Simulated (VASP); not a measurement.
## MgS (Niningerite) with r2SCAN: from relaxation to properties

Wanted: the relaxed cell of MgS (Niningerite) and its properties. The steps: full relaxation (r2SCAN), single point with fields (r2SCAN), band structure (r2SCAN), density of states (r2SCAN), independent-particle dielectric function (r2SCAN), volume scan with r2SCAN and fit for r2SCAN. The start is a cell from a database of measured crystal structures.

Calculated with VASP 6.6.1; r2SCAN; plane waves and PAW (Mg, S).

Most raw output is cut from this account.

### 1. The starting structure

Before any relaxation, the start is as follows. The structure is cubic, space group Fm-3m (No. 225). The conventional cell has a = 5.203 Å, b = 5.203 Å, c = 5.203 Å, α = 90.00°, β = 90.00°, γ = 90.00°. Nearest to Mg lie 6 S at 2.60 Å. Nearest to S lie 6 Mg at 2.60 Å. Farther neighbours and most contacts between anions are not listed.

Structure file:

```
Mg S
1.0
     0.00000    2.60165    2.60165
     2.60165    0.00000    2.60165
     2.60165    2.60165    0.00000
Mg S
1 1
Direct
  0.00000 0.00000 0.00000
  0.50000 0.50000 0.50000
```

### 2. Full relaxation (r2SCAN)

The start need not lie at this functional's minimum. ISIF = 3 frees volume, shape and positions, and EDIFFG sets the threshold on forces and stress at which the search stops. r2SCAN adds the kinetic-energy density, costs more than a GGA and is run with LASPH.

Contents of INCAR:

```
SYSTEM = MgS
PREC = Accurate
ENCUT = 400
EDIFF = 1E-06
NELM = 100
ISMEAR = 0
SIGMA = 0.05
LREAL = .FALSE.
ALGO = Normal
METAGGA = R2SCAN
LASPH = .TRUE.
NBANDS = 10
LORBIT = 11
LWAVE = .FALSE.
LCHARG = .FALSE.
KPAR = 2
IBRION = 2
NSW = 60
ISIF = 3
EDIFFG = -0.01
```

Contents of POSCAR:

```
MgS
1.0
    0.0000000000      2.6016500000      2.6016500000
    2.6016500000      0.0000000000      2.6016500000
    2.6016500000      2.6016500000      0.0000000000
Mg S
1 1
Direct
    0.0000000000      0.0000000000      0.0000000000
    0.5000000000      0.5000000000      0.5000000000
```

Contents of KPOINTS:

```
Automatic mesh
0
Gamma
6 6 6
0 0 0
```

Potentials, in the order of the species: Mg and S (PBE family, release 64).

The run is started by

```console
> mpirun -np 2 vasp_std
```

Wall time 20 s (2 MPI ranks of AMD EPYC 7R43, shared host); peak memory 0.21 GiB; 38 s of CPU time.

The gap is read on the k-mesh alone, so it is an upper bound where the band edges lie off the mesh. The PAW data sets were made with PBE, which is usual practice but a small mismatch for other functionals. The run keeps the 48 symmetry operations of its start, so it cannot find a distortion of lower symmetry.

Relaxation path:

```
step  energy less that of the first step (eV)  largest force (eV/Å)  pressure (GPa)  volume (Å³)
   1                                   0.0000                0.0000           -0.45        35.22
   2                                  -0.0003                0.0000            0.12        34.97
   3                                  -0.0003                0.0000            0.01        35.02
```

```
conventional cell, symmetrised  before  after  change
                         a (Å)   5.203  5.193  -0.2 %
                         b (Å)   5.203  5.193  -0.2 %
                         c (Å)   5.203  5.193  -0.2 %
              volume (Å³/atom)   17.61  17.51  -0.6 %
```

The relaxed structure:

```xyz
2
Lattice="0.0000 2.5967 2.5967 2.5967 0.0000 2.5967 2.5967 2.5967 0.0000" Properties=species:S:1:pos:R:3 pbc="T T T"
Mg    0.0000    0.0000    0.0000
S     2.5967    2.5967    2.5967
```

Numbers from this step:

```
electrons                       : 8
bands                           : 10
irreducible k-points            : 16
symmetry operations             : 48
free energy (TOTEN)             : -15.51 eV
Fermi energy                    : 3.762 eV
pressure                        : 0.01144 GPa
metallic                        : no
valence top at k                : 0, 0, 0
conduction bottom at k          : 0.5, 0.5, 0
least direct gap at k           : 0, 0, 0
SCF cycles over all ionic steps : 21
gap on the k-mesh               : 3.445 eV
least direct gap on the k-mesh  : 4.663 eV
```

It ends with forces that vanish by symmetry and a pressure of 0.01 GPa. The volume lies -0.6 % from that of the database's start, which holds the thermal and zero-point expansion of its experiment.

### 3. Single point with fields (r2SCAN)

The relaxed cell gets a fresh self-consistent run, on a basis set for its own volume, to fix the density and to check the remaining stress.

INCAR, as its differences from that of step 2:

```diff
@@ -14,7 +14,5 @@
 LWAVE = .FALSE.
-LCHARG = .FALSE.
-KPAR = 2
-IBRION = 2
-NSW = 60
-ISIF = 3
-EDIFFG = -0.01
+LCHARG = .TRUE.
+ISIF = 2
+LELF = .TRUE.
+LVHAR = .TRUE.
```

Contents of POSCAR:

```
MgS
1.0
    0.0000000000      2.5966906558      2.5966906558
    2.5966906558      0.0000000000      2.5966906558
    2.5966906558      2.5966906558      0.0000000000
Mg S
1 1
Direct
    0.0000000000      0.0000000000      0.0000000000
    0.5000000000      0.5000000000      0.5000000000
```

KPOINTS is that of step 2.

The run is started by

```console
> mpirun -np 2 vasp_std
```

Run time: 10 s. Hardware: 2 MPI ranks; peak memory 0.18 GiB.

Numbers from this step:

```
SCF cycles                     : 13
pressure                       : 0.01265 GPa
least direct gap on the k-mesh : 4.664 eV
```

Valence electrons inside each PAW sphere by angular momentum. Sphere charges, by row:

```
atom  s (e)  p (e)  d (e)  tot (e)
 Mg1  0.125  0.124  0.038    0.287
  S2  1.301  2.543      0    3.844
```

Electrostatic potential energy in the ac plane of the conventional cell at fractional y = 0.000, with atoms of Mg and S within 0.2 Å of it. With pseudopotentials it is smooth inside the atoms' cores, unlike the true potential.

Ten even steps from '_' (-86 eV) to '@' (3 eV), each cell a mean:
```
**##%%@@@@++____--%%@@@@####
##%%@@@@@@%%++==##@@@@@@%%##
@@@@@@@@@@@@@@@@@@@@@@@@@@@@
@@@@@@@@@@@@@@@@@@@@@@@@@@@@
##@@@@@@@@@@%%%%%%@@@@@@@@%%
::++@@@@@@%%######%%@@@@##--
__::##@@@@##****##%%@@@@==__
__--%%@@@@####**##%%@@@@++__
==##@@@@@@%%####%%@@@@@@%%++
@@@@@@@@@@@@@@@@@@@@@@@@@@@@
@@@@@@@@@@@@@@@@@@@@@@@@@@@@
%%%%@@@@@@@@%%##@@@@@@@@@@%%
####%%@@@@##--::++@@@@@@%%##
**##%%@@@@==____::##@@@@##**
```
Columns run along a (5.2 Å; values clipped at the 3rd and 97th percentile), rows up along c (5.2 Å), edges of the conventional cell, whose origin can differ from the input's. Atoms in or near the plane, at fractional coordinates: Mg at (0.00, 0.00), Mg at (0.50, 0.50), S at (0.50, 0.00), S at (0.00, 0.50).

Valence density in the ac plane of the conventional cell at fractional y = 0.000, with atoms of Mg and S within 0.2 Å of it. It is the smooth field of the valence electrons, not physical close to the nuclei.

Values in e/Å³, 14 rows by 14 columns, each cell a mean:
```
0.0 0.0 0.1 0.2 0.5 1.0 0.8 0.5 1.0 0.8 0.3 0.1 0.1 0.0
0.1 0.1 0.1 0.1 0.3 0.7 1.0 1.1 0.9 0.5 0.2 0.1 0.1 0.1
0.1 0.1 0.1 0.1 0.2 0.3 0.5 0.6 0.4 0.2 0.1 0.1 0.1 0.1
0.3 0.3 0.2 0.1 0.1 0.1 0.2 0.2 0.2 0.1 0.1 0.1 0.2 0.3
0.8 0.6 0.3 0.2 0.1 0.1 0.1 0.1 0.1 0.1 0.1 0.2 0.5 0.8
1.0 1.0 0.6 0.3 0.1 0.1 0.0 0.0 0.0 0.1 0.2 0.4 0.9 1.0
0.2 1.0 0.8 0.3 0.1 0.1 0.0 0.0 0.0 0.1 0.2 0.6 1.1 0.5
0.5 1.0 0.8 0.3 0.1 0.1 0.0 0.0 0.0 0.1 0.2 0.5 1.0 0.8
1.1 0.9 0.5 0.2 0.1 0.1 0.1 0.1 0.1 0.1 0.1 0.3 0.7 1.0
0.6 0.4 0.2 0.1 0.1 0.1 0.1 0.1 0.1 0.1 0.1 0.2 0.3 0.5
0.2 0.2 0.1 0.1 0.1 0.2 0.3 0.3 0.3 0.2 0.1 0.1 0.1 0.2
0.1 0.1 0.1 0.1 0.2 0.5 0.8 0.8 0.6 0.3 0.2 0.1 0.1 0.1
0.0 0.0 0.1 0.2 0.4 0.9 1.0 1.0 1.0 0.6 0.3 0.1 0.1 0.0
0.0 0.0 0.1 0.2 0.6 1.1 0.5 0.2 1.0 0.8 0.3 0.1 0.1 0.0
```
Columns run along a (5.2 Å), rows up along c (5.2 Å), edges of the conventional cell, whose origin can differ from the input's. Atoms in or near the plane, at fractional coordinates: Mg at (0.00, 0.00), Mg at (0.50, 0.50), S at (0.50, 0.00), S at (0.00, 0.50).

ELF in the ac plane of the conventional cell at fractional y = 0.000, with atoms of Mg and S within 0.2 Å of it. It is the smooth field of the valence electrons, not physical close to the nuclei.

Ten even steps from '0' (0.00) to '9' (0.86), each cell a mean:
```
00389975899510
11158999997301
64225899973135
98522588631379
99852134213799
89984100026998
48996100048995
58995100038997
99973011115899
99731356422589
86313799852258
42137999985213
00269988998410
00489954899610
```
Columns run along a (5.2 Å), rows up along c (5.2 Å), edges of the conventional cell, whose origin can differ from the input's. Atoms in or near the plane, at fractional coordinates: Mg at (0.00, 0.00), Mg at (0.50, 0.50), S at (0.50, 0.00), S at (0.00, 0.50).

In this run the pressure is 0.01 GPa, small enough to go on.

### 4. Band structure (r2SCAN)

The mesh alone shows little of the dispersion and can miss band extrema, so KPOINTS_OPT adds a path through the symmetry points after the self-consistent cycle.

Contents of INCAR:

```
SYSTEM = MgS
PREC = Accurate
ENCUT = 400
EDIFF = 1E-06
NELM = 100
ISMEAR = 0
SIGMA = 0.05
LREAL = .FALSE.
ALGO = Normal
METAGGA = R2SCAN
LASPH = .TRUE.
NBANDS = 16
LORBIT = 11
LWAVE = .FALSE.
LCHARG = .FALSE.
KPAR = 2
```

POSCAR is that of step 3.

KPOINTS is that of step 3.

Contents of KPOINTS_OPT:

```
Line mode
16
Line-mode
Reciprocal
  0.00000000   0.00000000   0.00000000 GAMMA
  0.50000000   0.00000000   0.50000000 X

  0.50000000   0.00000000   0.50000000 X
  0.50000000   0.25000000   0.75000000 W

  0.50000000   0.25000000   0.75000000 W
  0.37500000   0.37500000   0.75000000 K

  0.37500000   0.37500000   0.75000000 K
  0.00000000   0.00000000   0.00000000 GAMMA

  0.00000000   0.00000000   0.00000000 GAMMA
  0.50000000   0.50000000   0.50000000 L

  0.50000000   0.50000000   0.50000000 L
  0.62500000   0.25000000   0.62500000 U

  0.62500000   0.25000000   0.62500000 U
  0.50000000   0.25000000   0.75000000 W

  0.50000000   0.25000000   0.75000000 W
  0.50000000   0.50000000   0.50000000 L

  0.50000000   0.50000000   0.50000000 L
  0.37500000   0.37500000   0.75000000 K

  0.62500000   0.25000000   0.62500000 U
  0.50000000   0.00000000   0.50000000 X
```

The run is started by

```console
> mpirun -np 2 vasp_std
```

Wall time 56 s (2 MPI ranks); peak memory 0.22 GiB.

This step gave:

- SCF cycles: 12
- bands: 16
- Fermi energy: 3.794 eV
- pressure: 0.01218 GPa
- least gap on mesh and path: 3.445 eV
- least direct gap on mesh and path: 4.664 eV
- conduction bottom at k: 0.5, 0, 0.5

Electronic bands along the path, in eV, zero at the valence-band top; v1 is the highest filled band, c1 the lowest empty one:

```
          point     v3     v2     v1    c1    c2     c3     c4
              Γ   0.00   0.00   0.00  4.66  8.53   8.53   8.53
0.47 of the way  -2.35  -0.91  -0.91  5.95  6.34   8.87  10.69
              X  -4.30  -1.74  -1.74  3.44  4.91  13.20  13.50
0.47 of the way  -4.08  -2.25  -2.05  4.34  5.91  11.11  11.75
              W  -3.31  -3.31  -2.36  5.92  8.64   8.64   8.83
0.47 of the way  -3.65  -3.16  -1.93  5.31  7.58   9.53  10.03
              K  -3.79  -3.23  -1.41  4.55  7.34  10.45  10.97
0.53 of the way  -2.85  -1.35  -0.28  6.90  7.88   8.17   8.64
              Γ   0.00   0.00   0.00  4.66  8.53   8.53   8.53
0.47 of the way  -2.58  -0.31  -0.31  5.76  8.53   8.53   8.94
              L  -4.91  -0.63  -0.63  5.22  7.51   7.51  11.30
0.47 of the way  -4.55  -1.84  -0.91  5.81  7.22   8.43  10.77
              U  -3.79  -3.23  -1.41  4.55  7.34  10.45  10.97
0.47 of the way  -3.68  -3.17  -1.83  5.16  7.52   9.68  10.21
              W  -3.31  -3.31  -2.36  5.92  8.64   8.64   8.83
0.47 of the way  -4.30  -2.31  -1.26  6.17  6.91   9.28  10.08
              L  -4.91  -0.63  -0.63  5.22  7.51   7.51  11.30
0.47 of the way  -4.55  -1.84  -0.91  5.81  7.22   8.43  10.77
              K  -3.79  -3.23  -1.41  4.55  7.34  10.45  10.97
      jump to U  -3.79  -3.23  -1.41  4.55  7.34  10.45  10.97
0.47 of the way  -4.15  -2.35  -1.64  3.91  5.66  11.90  12.31
              X  -4.30  -1.74  -1.74  3.44  4.91  13.20  13.50
```

Of the projections kept (Mg, S), the largest for each band there; the rest of the weight can lie on other orbitals:

```
point      v3      v2      v1       c1       c2       c3       c4
    Γ  S 0.97  S 0.97  S 0.97   S 0.62  Mg 1.00  Mg 1.00  Mg 1.00
    X  S 0.88  S 0.92  S 0.92  Mg 0.88  Mg 1.00   S 0.85  Mg 1.00
    W  S 0.89  S 0.89  S 0.83  Mg 0.58   S 0.80   S 0.80  Mg 0.80
    K  S 0.88  S 0.84  S 0.94  Mg 0.85   S 0.64  Mg 0.72   S 0.88
    Γ  S 0.97  S 0.97  S 0.97   S 0.62  Mg 1.00  Mg 1.00  Mg 1.00
    L  S 0.78  S 0.97  S 0.97   S 0.60  Mg 1.00  Mg 1.00  Mg 0.59
```

The path finds the gap of the mesh within 0.02 eV, so the mesh comes close to both band edges.

### 5. Density of states (r2SCAN)

A density of states needs more k-points than a total energy; ISMEAR = -5 takes tetrahedra, and LORBIT projects the states on the PAW spheres. The mesh is finer than in the run before.

INCAR, as its differences from that of step 4:

```diff
@@ -5,3 +5,3 @@
 NELM = 100
-ISMEAR = 0
+ISMEAR = -5
 SIGMA = 0.05
@@ -16 +16,2 @@
 KPAR = 2
+NEDOS = 2001
```

POSCAR is that of step 4.

Contents of KPOINTS:

```
Automatic mesh
0
Gamma
9 9 9
0 0 0
```

The run is started by

```console
> mpirun -np 2 vasp_std
```

Elapsed: 25 s, on 2 MPI ranks; peak memory 0.23 GiB.

This step gave:

```yaml
irreducible_k_points: 35
fermi_energy: 3.546 eV
pressure: -0.01079 GPa
conduction_bottom_at_k: 0.4444, 0.4444, 0
gap_on_the_k_mesh: 3.577 eV
```

The density of states has structure finer than the step of the table below, so its rows give means over 1 eV, whole bins alone (the curve runs from -12.0 to 11.5 eV). Peaks (eV: height): total -11.5: 3.21, -3.9: 3.19, -0.9: 2.12, 10.0: 2.07; S p -3.9: 1.06, -0.7: 1.09, 10.0: 0.324; Mg s -3.9: 0.115, 5.8: 0.193, 7.2: 0.0606, 10.0: 0.0492; Mg p 6.0: 0.0876, 7.2: 0.104, 8.3: 0.168, 10.0: 0.140; S s -11.5: 2.13.

States under -12.0 eV and over 11.5 eV are left out. Table of density of states by energy, zero at the valence-band top; means over each step; values in states/eV/cell:

```
energy (eV)   total      S p     Mg s     Mg p      S s
        -11   0.143   4.5e-5   2.4e-4   5.6e-4   0.0947
        -10       0        0        0        0        0
         -9       0        0        0        0        0
         -8       0        0        0        0        0
         -7       0        0        0        0        0
         -6       0        0        0        0        0
         -5   0.105   0.0321  0.00740   4.3e-4   6.4e-4
         -4    1.42    0.469   0.0591   0.0263   0.0205
         -3   0.777    0.288   0.0191   0.0175   0.0154
         -2    1.42    0.610   0.0168   0.0349  0.00962
         -1    1.95    0.968  0.00629   0.0302  0.00428
          0   0.330    0.180   1.0e-4  0.00416   3.6e-4
          1       0        0        0        0        0
          2       0        0        0        0        0
          3  4.8e-5        0   1.3e-5        0        0
          4   0.139  0.00411   0.0330  0.00281  0.00426
          5   0.524   0.0250   0.0884   0.0181   0.0171
          6    1.54   0.0890    0.146   0.0688   0.0886
          7    1.12   0.0887   0.0410   0.0625   0.0233
          8    1.32   0.0992   0.0281    0.109   0.0236
          9    1.32    0.119   0.0206    0.116   0.0273
         10    1.47    0.211   0.0353    0.105   0.0198
         11   0.889    0.129   0.0265   0.0499  0.00823
```

The gap on this mesh is 3.58 eV, over the 3.44 eV of the band run, since this mesh misses a band edge. In the top eV of the valence band the largest shares in the PAW spheres are S p 53 %. The rest lies in smaller channels or between the spheres.

### 6. Independent-particle dielectric function (r2SCAN)

LOPTICS sums transitions from filled to empty bands. NBANDS is raised for it.

Contents of INCAR:

```
SYSTEM = MgS
PREC = Accurate
ENCUT = 400
EDIFF = 1E-06
NELM = 100
ISMEAR = 0
SIGMA = 0.05
LREAL = .FALSE.
ALGO = Normal
METAGGA = R2SCAN
LASPH = .TRUE.
NBANDS = 20
LORBIT = 11
LWAVE = .FALSE.
LCHARG = .FALSE.
KPAR = 2
LOPTICS = .TRUE.
NEDOS = 1500
CSHIFT = 0.1
```

POSCAR is that of step 5.

KPOINTS is that of step 5.

The run is started by

```console
> mpirun -np 2 vasp_std
```

The job ended after 31 s (2 MPI ranks; peak memory 0.24 GiB).

These are independent-particle spectra without excitons or local fields, and fine structure depends on the mesh and on CSHIFT.

Numbers from this step:

```
bands        : 20
Fermi energy : 3.749 eV
pressure     : -0.009796 GPa
```

Imaginary dielectric function, xx against photon energy; read off at these points:

```
photon energy (eV)  imaginary dielectric function, xx
              0.00                                  0
              0.50                            0.00775
              1.00                             0.0160
              1.50                             0.0254
              2.00                             0.0368
              2.50                             0.0515
              3.00                             0.0720
              3.50                              0.103
              4.00                              0.160
              4.50                              0.373
              5.00                              0.696
              5.50                               3.37
              5.92                               9.52
              6.00                               9.13
              6.50                               15.5
              6.62                               18.7
              7.00                               9.58
              7.25                               11.6
              7.50                               7.77
              8.00                               10.2
              8.24                               10.6
              8.50                               8.30
              9.00                               7.23
              9.50                               5.65
             10.00                               3.60
             10.50                               3.63
             11.00                               3.33
             11.50                               2.13
             12.00                               1.76
             12.50                               1.45
             13.00                               1.23
             13.50                               1.15
             14.00                              0.598
             14.50                              0.536
             15.00                              0.637
             15.50                              0.470
             16.00                              0.527
             16.50                              0.340
             17.00                              0.186
             17.50                              0.194
             18.00                              0.298
             18.50                              0.267
             19.00                              0.351
             19.50                              0.252
             20.00                              0.150
             20.50                              0.228
             21.00                              0.212
             21.50                              0.227
             22.00                              0.150
             22.50                              0.154
             23.00                             0.0815
             23.50                              0.122
             24.00                              0.105
             24.50                              0.125
```

The real dielectric function, xx by photon energy:

photon energy (eV), real dielectric function, xx and a bar from the least value:
```
        0        5.2 ####################
        1        5.2 ####################
        2        5.5 ####################
        3        6.0 #####################
        4        7.1 ########################
        5        9.8 ##############################
        6        9.6 #############################
        7        0.8 ##########
        8        0.3 #########
        9       -3.6 
       10       -2.7 ##
       11       -2.3 ###
       12       -1.8 ####
       13       -1.5 #####
       14       -1.2 #####
       15       -0.7 ######
       16       -0.5 #######
       17       -0.3 #######
       18        0.0 ########
       19        0.0 ########
       20        0.2 ########
       21        0.2 ########
       22        0.3 #########
       23        0.3 #########
       24        0.4 #########
```

The mean of ε2 over directions passes 5 % of its top at 5.12 eV, against a least direct gap of 4.66 eV on this mesh, so the first direct transitions are weak, forbidden or few. The indirect gap (3.44 eV in the band run) doesn't show, since phonons are left out.

### 7. Volume scan with r2SCAN

An equation of state needs energies on both sides of the minimum, all on one mesh and cutoff.

INCAR, as its differences from that of step 6:

```diff
@@ -11,3 +11,3 @@
 LASPH = .TRUE.
-NBANDS = 20
+NBANDS = 10
 LORBIT = 11
@@ -16,4 +16,2 @@
 KPAR = 2
-LOPTICS = .TRUE.
-NEDOS = 1500
-CSHIFT = 0.1
+ISIF = 2
```

Contents of POSCAR:

```
MgS
1.0
    0.0000000000      2.5436820951      2.5436820951
    2.5436820951      0.0000000000      2.5436820951
    2.5436820951      2.5436820951      0.0000000000
Mg S
1 1
Direct
    0.0000000000      0.0000000000      0.0000000000
    0.5000000000      0.5000000000      0.5000000000
```

Contents of KPOINTS:

```
Automatic mesh
0
Gamma
6 6 6
0 0 0
```

The run is started by

```console
> mpirun -np 2 vasp_std
```

Run time: 12 s. Hardware: 2 MPI ranks; peak memory 0.2 GiB.

The scan keeps the cell's shape and the fractional positions fixed.

A gap read on the k-mesh alone can miss the band edges.

Numbers from this step:

- SCF cycles: 13
- bands: 10
- irreducible k-points: 16
- free energy (TOTEN): -15.47 eV
- Fermi energy: 4.397 eV
- pressure: 5.700 GPa
- conduction bottom at k: 0.5, 0.5, 0
- gap on the k-mesh: 3.575 eV
- least direct gap on the k-mesh: 5.209 eV

The pressure here is 5.70 GPa.

(Part 1 of 2 ends here.)

[Lines on the potential files, build, host, timing and source positions are cut from VASP's logs without a mark.]

[Logs are printed without paths, hosts, clocks, repeated set-up lines and the standing remarks that a program may print on its own settings, such as how far it seeks lower states.]

[Hosts, paths, dates, database ids (printed as entryN), source tags and the programs' standing remarks are cut or masked in the printed files.]

[A measured line is paired with the nearest computed mode of its activity, which favours agreement.]

[In band tables of VASP the shares of atoms and orbitals are scaled to a sum of 1 inside the atoms' spheres.]
